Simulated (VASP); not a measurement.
# Lattice of KMnF3 across functionals and dispersion corrections

How close do the usual functionals, with and without dispersion, come to the cell of KMnF3? The levels: PBEsol, LDA, PBE, r2SCAN and PBEsol + D3(BJ). The start is a cell from a database of measured crystal structures.

Calculated with VASP 6.6.1; PBEsol, spin-polarised from a ferromagnetic start (one magnetic atom a cell); plane waves and PAW (K_sv, Mn_pv, F), in the first sound run; inputs show where later runs differ.

This is a report of a sequence of runs, with most program output left out.

## Step 1: The structure

Before any relaxation, the start is as follows. The structure is cubic, space group Pm-3m (No. 221). The conventional cell has a = 4.189 Å, b = 4.189 Å, c = 4.189 Å, α = 90.00°, β = 90.00°, γ = 90.00°. K has 12 F at 2.96 Å nearest. Nearest to Mn lie 6 F at 2.09 Å. F has 2 Mn at 2.09 Å and 4 K at 2.96 Å nearest. Farther neighbours and most contacts between anions are not listed.

Coordinates:

```xyz
5
Lattice="4.1893 0.0000 0.0000 0.0000 4.1893 0.0000 0.0000 0.0000 4.1893" Properties=species:S:1:pos:R:3 pbc="T T T"
K     2.0947    2.0947    2.0947
Mn    0.0000    0.0000    0.0000
F     2.0947    0.0000    0.0000
F     0.0000    2.0947    0.0000
F     0.0000    0.0000    2.0947
```

## Step 2: Relaxation with PBEsol

Properties are meant for the cell that this level of theory prefers, so cell and atoms are relaxed first (ISIF = 3) until forces and stress are small; EDIFFG sets the threshold. PBEsol restores the gradient expansion of exchange and is tuned for the cells of solids.

File INCAR:

```
SYSTEM = KMnF3
PREC = Accurate
ENCUT = 560
EDIFF = 1E-06
NELM = 100
ISMEAR = -1
SIGMA = 0.05
LREAL = .FALSE.
ALGO = Normal
GGA = PS
NBANDS = 33
ISPIN = 2
MAGMOM = 0 4 0 0 0
LASPH = .TRUE.
LMAXMIX = 4
LORBIT = 11
LWAVE = .FALSE.
LCHARG = .FALSE.
KPAR = 2
IBRION = 2
NSW = 60
ISIF = 3
EDIFFG = -0.01
```

File POSCAR:

```
KMnF3
1.0
    4.1893000000      0.0000000000      0.0000000000
    0.0000000000      4.1893000000      0.0000000000
    0.0000000000      0.0000000000      4.1893000000
K Mn F
1 1 3
Direct
    0.5000000000      0.5000000000      0.5000000000
    0.0000000000      0.0000000000      0.0000000000
    0.5000000000      0.0000000000      0.0000000000
    0.0000000000      0.5000000000      0.0000000000
    0.0000000000      0.0000000000      0.5000000000
```

File KPOINTS:

```
Automatic mesh
0
Gamma
5 5 5
0 0 0
```

Potentials, in the order of the species: K_sv, Mn_pv and F (PBE family, release 64).

On the command line:

```console
mpirun -np 2 vasp_std
```

It took 21 s on 2 MPI ranks of Intel Xeon 6975P-C (Granite Rapids), shared host; peak memory 0.43 GiB.

The cell holds one magnetic atom, so no antiferromagnetic order fits into it. The gap is read on the k-mesh alone, so it is an upper bound where the band edges lie off the mesh. Direct gaps are counted within one spin. The PAW data sets were made with PBE, which is usual practice but a small mismatch for other functionals. The run keeps the 48 symmetry operations of its start, so it cannot find a distortion of lower symmetry.

The steps of the relaxation:

```csv
step,energy less that of the first step (eV),largest force (eV/Å),pressure (GPa),volume (Å³)
1,0.0000,0.0000,-0.35,73.52
2,-0.0004,0.0000,-0.02,73.18
```

```csv
"conventional cell, symmetrised",before,after,change
a (Å),4.189,4.183,-0.2 %
b (Å),4.189,4.183,-0.2 %
c (Å),4.189,4.183,-0.2 %
volume (Å³/atom),14.70,14.64,-0.5 %
```

Final coordinates:

```xyz
5
Lattice="4.1828 0.0000 0.0000 0.0000 4.1828 0.0000 0.0000 0.0000 4.1828" Properties=species:S:1:pos:R:3 pbc="T T T"
K     2.0914    2.0914    2.0914
Mn    0.0000    0.0000    0.0000
F     2.0914    0.0000    0.0000
F     0.0000    2.0914    0.0000
F     0.0000    0.0000    2.0914
```

A gap read on the k-mesh alone can miss the band edges.

Numbers from this step:

```
electrons                                         : 43
bands                                             : 33
irreducible k points                              : 10
symmetry operations                               : 48
free energy (TOTEN)                               : -29.24 eV
Fermi energy                                      : 3.643 eV
pressure                                          : -0.02420 GPa
moment of the cell, from the last line of the log : 5 μB
metallic                                          : no
valence top at k                                  : 0.4, 0.4, 0
conduction bottom at k                            : 0, 0, 0
least direct gap on the k-mesh, within one spin   : 3.214 eV
SCF cycles over all ionic steps                   : 23
gap on the k-mesh                                 : 1.287 eV
```

Spin moment in the PAW sphere by atom:

```csv
atom,spin moment in the PAW sphere (μB)
K1,0.00
Mn2,4.56
F3,0.07
F4,0.07
F5,0.07
```

It ends with forces that vanish by symmetry and a pressure of -0.02 GPa. The volume lies -0.5 % from that of the database's start, which holds the thermal and zero-point expansion of its experiment. The conventional cell has a = 4.183 Å.

## Step 3: Relaxation with LDA

This step: LDA, spin-polarised from a ferromagnetic start (one magnetic atom a cell); plane waves and PAW (K_sv, Mn_pv, F) (VASP 6.6.1).

LDA, the lowest rung, knows the local density alone.

INCAR: that of step 2 with these lines changed.

```diff
@@ -9,3 +9,3 @@
 ALGO = Normal
-GGA = PS
+GGA = CA
 NBANDS = 33
```

POSCAR is that of step 2.

KPOINTS is that of step 2.

On the command line:

```console
mpirun -np 2 vasp_std
```

It took 23 s on 2 MPI ranks; peak memory 0.38 GiB; 37 s of CPU time.

The valence top and the conduction bottom belong to opposite spins. The PAW data sets were made with PBE, though LDA sets exist; this is a small mismatch.

Relaxation path:

```csv
step,energy less that of the first step (eV),largest force (eV/Å),pressure (GPa),volume (Å³)
1,0.0000,0.0000,-4.60,73.52
2,-0.0696,0.0000,-0.22,69.12
3,-0.0697,0.0000,0.01,68.94
```

```csv
"conventional cell, symmetrised",before,after,change
a (Å),4.189,4.100,-2.1 %
b (Å),4.189,4.100,-2.1 %
c (Å),4.189,4.100,-2.1 %
volume (Å³/atom),14.70,13.79,-6.2 %
```

Final coordinates:

```cif
data_structure
_symmetry_space_group_name_H-M 'P 1'
_symmetry_Int_Tables_number 1
_cell_length_a 4.1004
_cell_length_b 4.1004
_cell_length_c 4.1004
_cell_angle_alpha 90.000
_cell_angle_beta 90.000
_cell_angle_gamma 90.000
_cell_volume 68.94
loop_
_atom_site_label
_atom_site_type_symbol
_atom_site_fract_x
_atom_site_fract_y
_atom_site_fract_z
_atom_site_occupancy
K1 K 0.50000 0.50000 0.50000 1
Mn2 Mn 0.00000 0.00000 0.00000 1
F3 F 0.50000 0.00000 0.00000 1
F4 F 0.00000 0.50000 0.00000 1
F5 F 0.00000 0.00000 0.50000 1
```

Numbers from this step:

```yaml
free_energy_toten: -30.54 eV
fermi_energy: 3.986 eV
pressure: 0.01333 GPa
moment_of_the_cell_from_the_last_line_of_the_log: 5.000 μB
least_direct_gap_on_the_k_mesh_within_one_spin: 2.993 eV
scf_cycles_over_all_ionic_steps: 30
gap_on_the_k_mesh: 0.8568 eV
```

Spin moment in the PAW sphere by atom:

```csv
atom,spin moment in the PAW sphere (μB)
K1,0.00
Mn2,4.52
F3,0.08
F4,0.08
F5,0.08
```

It ends at 13.79 Å³/atom, -6.2 % from the start, with 0.01 GPa left. The conventional cell has a = 4.100 Å.

## Step 4: Relaxation with PBE

This step: PBE, spin-polarised from a ferromagnetic start (one magnetic atom a cell); plane waves and PAW (K_sv, Mn_pv, F) (VASP 6.6.1).

PBE, the usual starting point, adds the gradient of the density.

INCAR: that of step 3 with these lines changed.

```diff
@@ -9,3 +9,3 @@
 ALGO = Normal
-GGA = CA
+GGA = PE
 NBANDS = 33
```

POSCAR is that of step 3.

KPOINTS is that of step 3.

On the command line:

```console
mpirun -np 2 vasp_std
```

Wall time 32 s (2 MPI ranks); peak memory 0.44 GiB.

The steps of the relaxation:

```csv
step,energy less that of the first step (eV),largest force (eV/Å),pressure (GPa),volume (Å³)
1,0.0000,0.0000,3.12,73.52
2,-0.0316,0.0000,0.25,76.61
3,-0.0319,0.0000,0.00,76.92
```

```csv
"conventional cell, symmetrised",before,after,change
a (Å),4.189,4.253,+1.5 %
b (Å),4.189,4.253,+1.5 %
c (Å),4.189,4.253,+1.5 %
volume (Å³/atom),14.70,15.38,+4.6 %
```

Final coordinates:

```
K Mn F
1.0
     4.25290    0.00000    0.00000
     0.00000    4.25290    0.00000
     0.00000    0.00000    4.25290
K Mn F
1 1 3
Direct
  0.50000 0.50000 0.50000
  0.00000 0.00000 0.00000
  0.50000 0.00000 0.00000
  0.00000 0.50000 0.00000
  0.00000 0.00000 0.50000
```

Spin moment in the PAW sphere by atom:

```csv
atom,spin moment in the PAW sphere (μB)
K1,0.00
Mn2,4.58
F3,0.07
F4,0.07
F5,0.07
```

It ends at 15.38 Å³/atom, +4.6 % from the start, with 0.00 GPa left. The conventional cell has a = 4.253 Å.

## Step 5: Relaxation with r2SCAN

This step: r2SCAN, spin-polarised from a ferromagnetic start (one magnetic atom a cell); plane waves and PAW (K_sv, Mn_pv, F) (VASP 6.6.1).

r2SCAN adds the kinetic-energy density, costs more than a GGA and is run with LASPH.

INCAR: that of step 4 with these lines changed.

```diff
@@ -9,3 +9,4 @@
 ALGO = Normal
-GGA = PE
+METAGGA = R2SCAN
+LASPH = .TRUE.
 NBANDS = 33
@@ -13,3 +14,2 @@
 MAGMOM = 0 4 0 0 0
-LASPH = .TRUE.
 LMAXMIX = 4
```

POSCAR is that of step 4.

KPOINTS is that of step 4.

On the command line:

```console
mpirun -np 2 vasp_std
```

The job ended after 54 s (2 MPI ranks; peak memory 0.46 GiB).

Little changed from the start: no atom moved by 0.005 Å and no cell edge by 0.1 %.

It ends at 14.68 Å³/atom, -0.2 % from the start, with -0.01 GPa left. The conventional cell has a = 4.187 Å.

## Step 6: Relaxation with PBEsol + D3(BJ)

This step: PBEsol with D3(BJ), spin-polarised from a ferromagnetic start (one magnetic atom a cell); plane waves and PAW (K_sv, Mn_pv, F) (VASP 6.6.1).

A dispersion term adds the long-range attraction that semilocal functionals lack. D3 with Becke-Johnson damping keeps a finite attraction at short range.

INCAR: that of step 5 with these lines changed.

```diff
@@ -9,4 +9,4 @@
 ALGO = Normal
-METAGGA = R2SCAN
-LASPH = .TRUE.
+GGA = PS
+IVDW = 12
 NBANDS = 33
@@ -14,2 +14,3 @@
 MAGMOM = 0 4 0 0 0
+LASPH = .TRUE.
 LMAXMIX = 4
```

POSCAR is that of step 5.

KPOINTS is that of step 5.

On the command line:

```console
mpirun -np 2 vasp_std
```

Elapsed: 25 s, on 2 MPI ranks; peak memory 0.46 GiB.

Spin moment in the PAW sphere by atom:

```csv
atom,spin moment in the PAW sphere (μB)
K1,0.00
Mn2,4.56
F3,0.07
F4,0.07
F5,0.07
```

It ends at 14.36 Å³/atom, -2.3 % from the start, with 0.01 GPa left. The conventional cell has a = 4.157 Å. Against plain PBEsol, the dispersion term moves a by -0.6 %.

## Step 7: The cells as a table

This step: relaxed cells at several levels; plane waves and PAW (VASP 6.6.1).

No new run; the numbers come from the runs before.

Lengths are those of the conventional cell; cost is the wall time of each run, as given at its step, times its ranks, without the set-up around it. Results by level, by row:

```csv
level,volume (Å³/atom),change from the start (%),a (Å),largest site moment (μB),cost (core minutes)
PBEsol,14.64,-0.5,4.183,4.562,0.7
LDA,13.79,-6.2,4.1,4.521,0.767
PBE,15.38,4.6,4.253,4.579,1.07
r2SCAN,14.68,-0.2,4.187,4.622,1.8
PBEsol + D3(BJ),14.36,-2.3,4.157,4.558,0.833
```

## Step 8: Summary of results

```yaml
volume_pbesol: 14.64 Å³/atom
volume_lda: 13.79 Å³/atom
volume_pbe: 15.38 Å³/atom
volume_r2scan: 14.68 Å³/atom
volume_pbesol_d3_bj: 14.36 Å³/atom
```

For KMnF3 the levels give volumes between 13.79 Å³/atom (LDA) and 15.38 Å³/atom (PBE), a spread of 11.6 %, while the cost of the finished runs spans a factor of 2.6. Against the volume of the start, a cell from experiment, r2SCAN comes nearest (-0.2 %) and LDA lies farthest (-6.2 %); thermal expansion is in that cell alone. Within 2 % of it: PBEsol and r2SCAN. The costs hold the number of ionic steps as well as the price of the functional. Adding D3(BJ) to PBEsol changes the volume by -1.9 % (a by -0.6 %). Within 0.02 Å all end in space group Pm-3m; the runs can't lower the symmetry of the start. Only the typed magnetic starts were tried, so the magnetic ground state may differ and with it the other results. Each is a single relaxation on the plane waves of the start cell, so larger changes of volume carry a basis-set error that was not tested here. Zero-point and thermal expansion are not included.

[Lines on the potential files, build, host, timing and source positions are cut from VASP's logs without a mark.]

[Logs are printed without paths, hosts, clocks, repeated set-up lines and the standing remarks that a program may print on its own settings, such as how far it seeks lower states.]

[Hosts, paths, dates, database ids (printed as entryN), source tags and the programs' standing remarks are cut or masked in the printed files.]

[A measured line is paired with the nearest computed mode of its activity, which favours agreement.]

[In band tables of VASP the shares of atoms and orbitals are scaled to a sum of 1 inside the atoms' spheres.]
